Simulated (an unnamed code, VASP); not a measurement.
**Two plane-wave programs on PbAu3**

```
Pb Au
1.0
     0.00000    3.36764    3.36764
     3.36764    0.00000    3.36764
     3.36764    3.36764    0.00000
Pb Au
1 3
Direct
  0.00000 0.00000 0.00000
  0.25000 0.25000 0.25000
  0.75000 0.75000 0.75000
  0.50000 0.50000 0.50000
```

Alike in both runs: task single point; functional PBEsol; k mesh 12 × 12 × 12; occupations gaussian, width 0.1 eV; no spin polarisation.

|  | VASP | unnamed code |
| --- | --- | --- |
| version | VASP 6.6.1 | unnamed code |
| potentials or method | VASP PAW PBE potentials, release 64 (Pb_d, Au) | scalar-relativistic, plane waves, PAW |
| plane-wave cutoff (eV) | 520 | 420 |
| valence electrons in the cell | 47 | 71 |

```tsv
	VASP	unnamed code	unnamed code less VASP
gap on the k mesh at the Fermi level (eV)	none	none	-
pressure (GPa)	3.1	3.3	+0.18
```

A gap of «none» marks a metal or a gap that the smearing closes. The two sets of potentials don't hold the same shells in valence.

Caveats: the PAW data sets were made with another functional, which shifts forces and pressure a little (VASP). Spin-orbit coupling is left out, which matters for the levels of Au, Pb.

Cost of the runs:

- unnamed code: 22 s of wall time on 1 thread (processor not recorded), started by `dft run input.yaml --threads 1 --pin off --max-ram 1331MiB --backend cpu --events-out ev --progress --plain --runs-dir out`.

Each time is that of a single run on a host shared with other jobs, which can slow it. A time includes anything else that the run computed. The unnamed code was a development build.
